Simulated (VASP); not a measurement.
# ScPd (Pm-3m) in VASP: single point with PBEsol

Aim: the single point of ScPd with PBEsol.

Everything below comes from runs of VASP 6.6.1. Logs are shortened: lines on timing, memory, paths and dates and some standing lists are left out, and cuts for length are marked.

## Step 1: Starting point

Symmetry: Pm-3m, No. 221, cubic system. Conventional cell: a = 3.283 Å, b = 3.283 Å, c = 3.283 Å, α = 90.00°, β = 90.00°, γ = 90.00°. Around Sc (site symmetry m-3m) lie 8 Pd at 2.84 Å. Pd (site symmetry m-3m) has 8 Sc at 2.84 Å as nearest neighbours.

## Step 2: Single point, PBEsol

The input, INCAR:

```
SYSTEM = ScPd
PREC = Accurate
ENCUT = 520
EDIFF = 1E-7
ISMEAR = 1
SIGMA = 0.1
LREAL = .FALSE.
LASPH = .TRUE.
NELM = 100
ALGO = Fast
ISIF = 2
LWAVE = .FALSE.
LCHARG = .FALSE.
GGA = PS
NBANDS = 18
```

The input, KPOINTS:

```
regular mesh
0
G
  6 6 6
  0 0 0
```

The input, POSCAR:

```
ScPd
1.0
    3.2830000000      0.0000000000      0.0000000000
    0.0000000000      3.2830000000      0.0000000000
    0.0000000000      0.0000000000      3.2830000000
Sc Pd
1 1
Direct
    0.5000000000      0.5000000000      0.5000000000
    0.0000000000      0.0000000000      0.0000000000
```

Potentials or basis: VASP PAW PBE potentials, release 64 (Sc_sv, Pd).

Command:

```bash
> cat potpaw_PBE.64/Sc_sv/POTCAR potpaw_PBE.64/Pd/POTCAR > POTCAR
> mpirun -np 1 vasp_std > vasp.out
```

OUTCAR:

```text
SYSTEM = ScPd
   PREC = Accurate
   ENCUT = 520
   EDIFF = 1E-7
   ISMEAR = 1
   LREAL = .FALSE.
   LASPH = .TRUE.
   NELM = 100
   ISIF = 2
   GGA = PS

 ion  position               nearest neighbor table
   1  0.500  0.500  0.500-   2 2.84   2 2.84   2 2.84   2 2.84   2 2.84   2 2.84   2 2.84   2 2.84

   2  0.000  0.000  0.000-   1 2.84   1 2.84   1 2.84   1 2.84   1 2.84   1 2.84   1 2.84   1 2.84

  LATTYP: Found a simple cubic cell.
 ALAT       =     3.2830000000

  Lattice vectors:

 A1 = (   3.2830000000,   0.0000000000,   0.0000000000)
 A2 = (   0.0000000000,   3.2830000000,   0.0000000000)
 A3 = (   0.0000000000,   0.0000000000,   3.2830000000)

Analysis of symmetry for initial positions (statically):
=====================================================================
 Subroutine PRICEL returns:
 Original cell was already a primitive cell.

 Routine SETGRP: Setting up the symmetry group for a
 simple cubic supercell.

 Subroutine GETGRP returns: Found 48 space group operations
 (whereof 48 operations were pure point group operations)
 out of a pool of 48 trial point group operations.

The static configuration has the point symmetry O_h .

Analysis of symmetry for dynamics (positions and initial velocities):
=====================================================================
 Subroutine PRICEL returns:
 Original cell was already a primitive cell.

 Routine SETGRP: Setting up the symmetry group for a
 simple cubic supercell.

 Subroutine GETGRP returns: Found 48 space group operations
 (whereof 48 operations were pure point group operations)
 out of a pool of 48 trial point group operations.

The dynamic configuration has the point symmetry O_h .

 Subroutine INISYM returns: Found 48 space group operations
 (whereof 48 operations are pure point group operations),
 and found     1 'primitive' translations

----------------------------------------------------------------------------------------

                                     Primitive cell

  volume of cell :      35.3845

  direct lattice vectors                    reciprocal lattice vectors
     3.283000000  0.000000000  0.000000000     0.304599452  0.000000000  0.000000000
     0.000000000  3.283000000  0.000000000     0.000000000  0.304599452  0.000000000
     0.000000000  0.000000000  3.283000000     0.000000000  0.000000000  0.304599452

  length of vectors
     3.283000000  3.283000000  3.283000000     0.304599452  0.304599452  0.304599452

  position of ions in fractional coordinates (direct lattice)
     0.500000000  0.500000000  0.500000000
     0.000000000  0.000000000  0.000000000

  ion indices of the primitive-cell ions
   primitive index   ion index
                 1           1
                 2           2

----------------------------------------------------------------------------------------

 KPOINTS: regular mesh

Automatic generation of k-mesh.
 Grid dimensions read from file:
 generate k-points for:    6    6    6

 Generating k-lattice:

  Cartesian coordinates                     Fractional coordinates (reciprocal lattice)
     0.050766575  0.000000000  0.000000000     0.166666667  0.000000000  0.000000000
     0.000000000  0.050766575  0.000000000     0.000000000  0.166666667  0.000000000
     0.000000000  0.000000000  0.050766575     0.000000000  0.000000000  0.166666667

  Length of vectors
     0.050766575  0.050766575  0.050766575

  Shift w.r.t. Gamma in fractional coordinates (k-lattice)
     0.000000000  0.000000000  0.000000000

 Subroutine IBZKPT returns following result:
 ===========================================

 Found     20 irreducible k-points:

 Following reciprocal coordinates:
            Coordinates               Weight
  0.000000  0.000000  0.000000      1.000000
  0.166667  0.000000  0.000000      6.000000
  0.333333  0.000000  0.000000      6.000000
  0.500000  0.000000  0.000000      3.000000
  0.166667  0.166667  0.000000     12.000000
  0.333333  0.166667  0.000000     24.000000
[... 12 lines left out ...]
  0.500000  0.500000  0.333333      6.000000
  0.500000  0.500000  0.500000      1.000000
   k-points           NKPTS =     20   k-points in BZ     NKDIM =     20   number of bands    NBANDS=     18
   number of dos      NEDOS =    301   number of ions     NIONS =      2
   total plane-waves  NPLWV =  13824
   dimension x,y,z NGX =    24 NGY =   24 NGZ =   24
   dimension x,y,z NGXF=    48 NGYF=   48 NGZF=   48
   ions per type =               1   1
   NGX,Y,Z   is equivalent  to a cutoff of  12.15, 12.15, 12.15 a.u.
   NGXF,Y,Z  is equivalent  to a cutoff of  24.31, 24.31, 24.31 a.u.
 SYSTEM =  ScPd
   PREC   = accura    normal or accurate (medium, high low for compatibility)
   ISTART =      0    job   : 0-new  1-cont  2-samecut
   ICHARG =      2    charge: 1-file 2-atom 10-const
   ISPIN  =      1    spin polarized calculation?
   LNONCOLLINEAR =      F non collinear calculations
   LSORBIT =      F    spin-orbit coupling
   LASPH  =      T    aspherical Exc in radial PAW
   ENCUT  =  520.0 eV  38.22 Ry    6.18 a.u.   6.10  6.10  6.10*2*pi/ulx,y,z
   NELM   =    100;   NELMIN=  2; NELMDL= -5     # of ELM steps
   EDIFF  = 0.1E-06   stopping-criterion for ELM
   LREAL  =      F    real-space projection
   EDIFFG = 0.1E-05   stopping-criterion for IOM
   NSW    =      0    number of steps for IOM
   IBRION =     -1    ionic relax: 0-MD 1-quasi-New 2-CG
   NFREE  =      0    steps in history (QN), initial steepest desc. (CG)
   ISIF   =      2    stress and relaxation
   ISYM   =      2    0-nonsym 1-usesym 2-fastsym
   POTIM  = 0.5000    time-step for ionic-motion
   TEBEG  =    0.0;   TEEND  =   0.0 temperature during run
   PSTRESS=    0.0 pullay stress
   NELECT =      21.0000    total number of electrons
   NUPDOWN=      -1.0000    fix difference up-down
   EMIN   =  10.00;   EMAX   =-10.00  energy-range for DOS
   EFERMI =   0.00;   METHOD = LEGACY
   ISMEAR =     1;   SIGMA  =   0.10  broadening in eV -4-tet -1-fermi 0-gaus
   EFERMI_NEDOS =   21; number of points for ismear=-14 and -15
   IALGO  =     68    algorithm
   IMIX   =      4    mixing-type and parameters
     AMIX     =   0.40;   BMIX     =  1.00
     AMIX_MAG =   1.60;   BMIX_MAG =  1.00
  volume/ion in A,a.u.               =      17.69       119.39
  Fermi-wavevector in a.u.,A,eV,Ry     =   1.375763  2.599816 25.752082  1.892725
  Thomas-Fermi vector in A             =   2.501069
   LORBIT       =      0    0 simple, 1 ext, 2 COOP (PROOUT), +10 PAW based schemes
   GGA     = PS    functional components
   LHFCALC =     F    Hartree Fock is set to
   AEXX    =    0.0000 exact exchange contribution
   IVDW    =     0    specifies the selected vdW correction
   LEPSILON=     F    determine dielectric tensor
   LRPA    =     F    only Hartree local field effects (RPA)
 non-spin polarized calculation
 RMM-DIIS sequential band-by-band and
 Methfessel and Paxton  Order N= 1 SIGMA  =   0.10
  energy-cutoff  :      520.00
  volume of cell :       35.38
 maximum number of plane-waves:       976
   NGX = 13   NGY = 13   NGZ = 13

 number of electron      21.0000005 magnetization

 Free energy of the ion-electron system (eV)
  ---------------------------------------------------
  ext. energy  EPLUGINS =         0.00000000
  ---------------------------------------------------
  free energy    TOTEN  =       -14.40905248 eV

  energy without entropy =      -14.40855534  energy(sigma->0) =      -14.40888677

 E-fermi :   7.3758     XC(G=0): -11.8703

 val. band max:        7.3002474210   @ k =   0.5000   0.0000   0.0000
 cond. band min:       7.3991544647   @ k =   0.5000   0.3333   0.3333
 fundamental gap:      0.0989070438
 Fermi energy:         7.3757916015

 k-point     1 :       0.0000    0.0000    0.0000
  band No.  band energies     occupation
      1     -42.3712      2.00000
      2     -20.9839      2.00000
      3     -20.9839      2.00000
      4     -20.9839      2.00000
      5       0.4895      2.00000
      6       2.5681      2.00000
[... 10 lines left out ...]
     17      14.8774      0.00000
     18      14.8774      0.00000

 k-point     2 :       0.1667    0.0000    0.0000
  band No.  band energies     occupation
      1     -42.3660      2.00000
      2     -21.0403      2.00000
      3     -20.9806      2.00000
      4     -20.9806      2.00000
      5       0.9594      2.00000
      6       2.7214      2.00000
[... 10 lines left out ...]
     17      16.1102      0.00000
     18      16.1102      0.00000

 k-point     3 :       0.3333    0.0000    0.0000
  band No.  band energies     occupation
      1     -42.3556      2.00000
      2     -21.1515      2.00000
      3     -20.9738      2.00000
      4     -20.9738      2.00000
      5       2.1245      2.00000
      6       3.0755      2.00000
[... 10 lines left out ...]
     17      18.6906      0.00000
     18      18.6906      0.00000

 k-point     4 :       0.5000    0.0000    0.0000
  band No.  band energies     occupation
      1     -42.3504      2.00000
      2     -21.2063      2.00000
      3     -20.9705      2.00000
      4     -20.9705      2.00000
      5       2.8146      2.00000
      6       3.2871      2.00000
[... 291 lines left out ...]
      4     -21.1063      2.00000
      5       3.0688      2.00000
      6       3.3881      2.00000
[... 10 lines left out ...]
     17      14.6594      0.00000
     18      16.6485      0.00000

 k-point    19 :       0.5000    0.5000    0.3333
  band No.  band energies     occupation
      1     -42.3182      2.00000
      2     -21.1577      2.00000
      3     -21.1577      2.00000
      4     -21.1034      2.00000
      5       3.0791      2.00000
      6       3.3603      2.00000
[... 10 lines left out ...]
     17      13.6679      0.00000
     18      15.1614      0.00000

 k-point    20 :       0.5000    0.5000    0.5000
  band No.  band energies     occupation
      1     -42.3135      2.00000
      2     -21.1542      2.00000
      3     -21.1542      2.00000
      4     -21.1542      2.00000
      5       3.2806      2.00000
      6       3.2806      2.00000
[... 10 lines left out ...]
     17      15.1519      0.00000
     18      15.1519      0.00000

------------------------ aborting loop because EDIFF is reached ----------------------------------------

  FORCE on cell =-STRESS in cart. coord.  units (eV):
  Direction    XX          YY          ZZ          XY          YZ          ZX
  --------------------------------------------------------------------------------------
  -------------------------------------------------------------------------------------
  Total       -0.4785410     -0.4785410     -0.4785410     -0.0000000     -0.0000000      0.0000000
  in kB      -21.6679136    -21.6679136    -21.6679136     -0.0000000     -0.0000000      0.0000000
  external PRESSURE =     -21.6679136 kB  Pullay stress =       0.0000000 kB

 VOLUME and BASIS-vectors are now :
 -----------------------------------------------------------------------------
  energy-cutoff  :      520.00
  volume of cell :       35.38
      direct lattice vectors                 reciprocal lattice vectors
     3.283000000  0.000000000  0.000000000     0.304599452  0.000000000  0.000000000
     0.000000000  3.283000000  0.000000000     0.000000000  0.304599452  0.000000000
     0.000000000  0.000000000  3.283000000     0.000000000  0.000000000  0.304599452

 POSITION                                       TOTAL-FORCE (eV/Angst)
 -----------------------------------------------------------------------------------
      1.64150      1.64150      1.64150         0.000000      0.000000      0.000000
      0.00000      0.00000      0.00000         0.000000      0.000000      0.000000
 -----------------------------------------------------------------------------------
    total drift:                                0.000000      0.000000     -0.000000

  FREE ENERGIE OF THE ION-ELECTRON SYSTEM (eV)
  ---------------------------------------------------
  free  energy   TOTEN  =       -14.4090524799 eV

  energy  without entropy=      -14.4085553380  energy(sigma->0) =      -14.40888677
```

Run time: 5.9 s. Hardware: 1 thread of Intel Xeon 6975P-C (Granite Rapids), shared host; peak memory 0.14 GiB.

Results:

| Property | Result |
| --- | --- |
| Free energy | -14.4091 eV |
| Pressure | -2.2 GPa |
| Band gap on the k mesh | none (metal or under the smearing width) |

Caveat: the PAW data sets were made with another functional, which shifts forces and pressure a little.
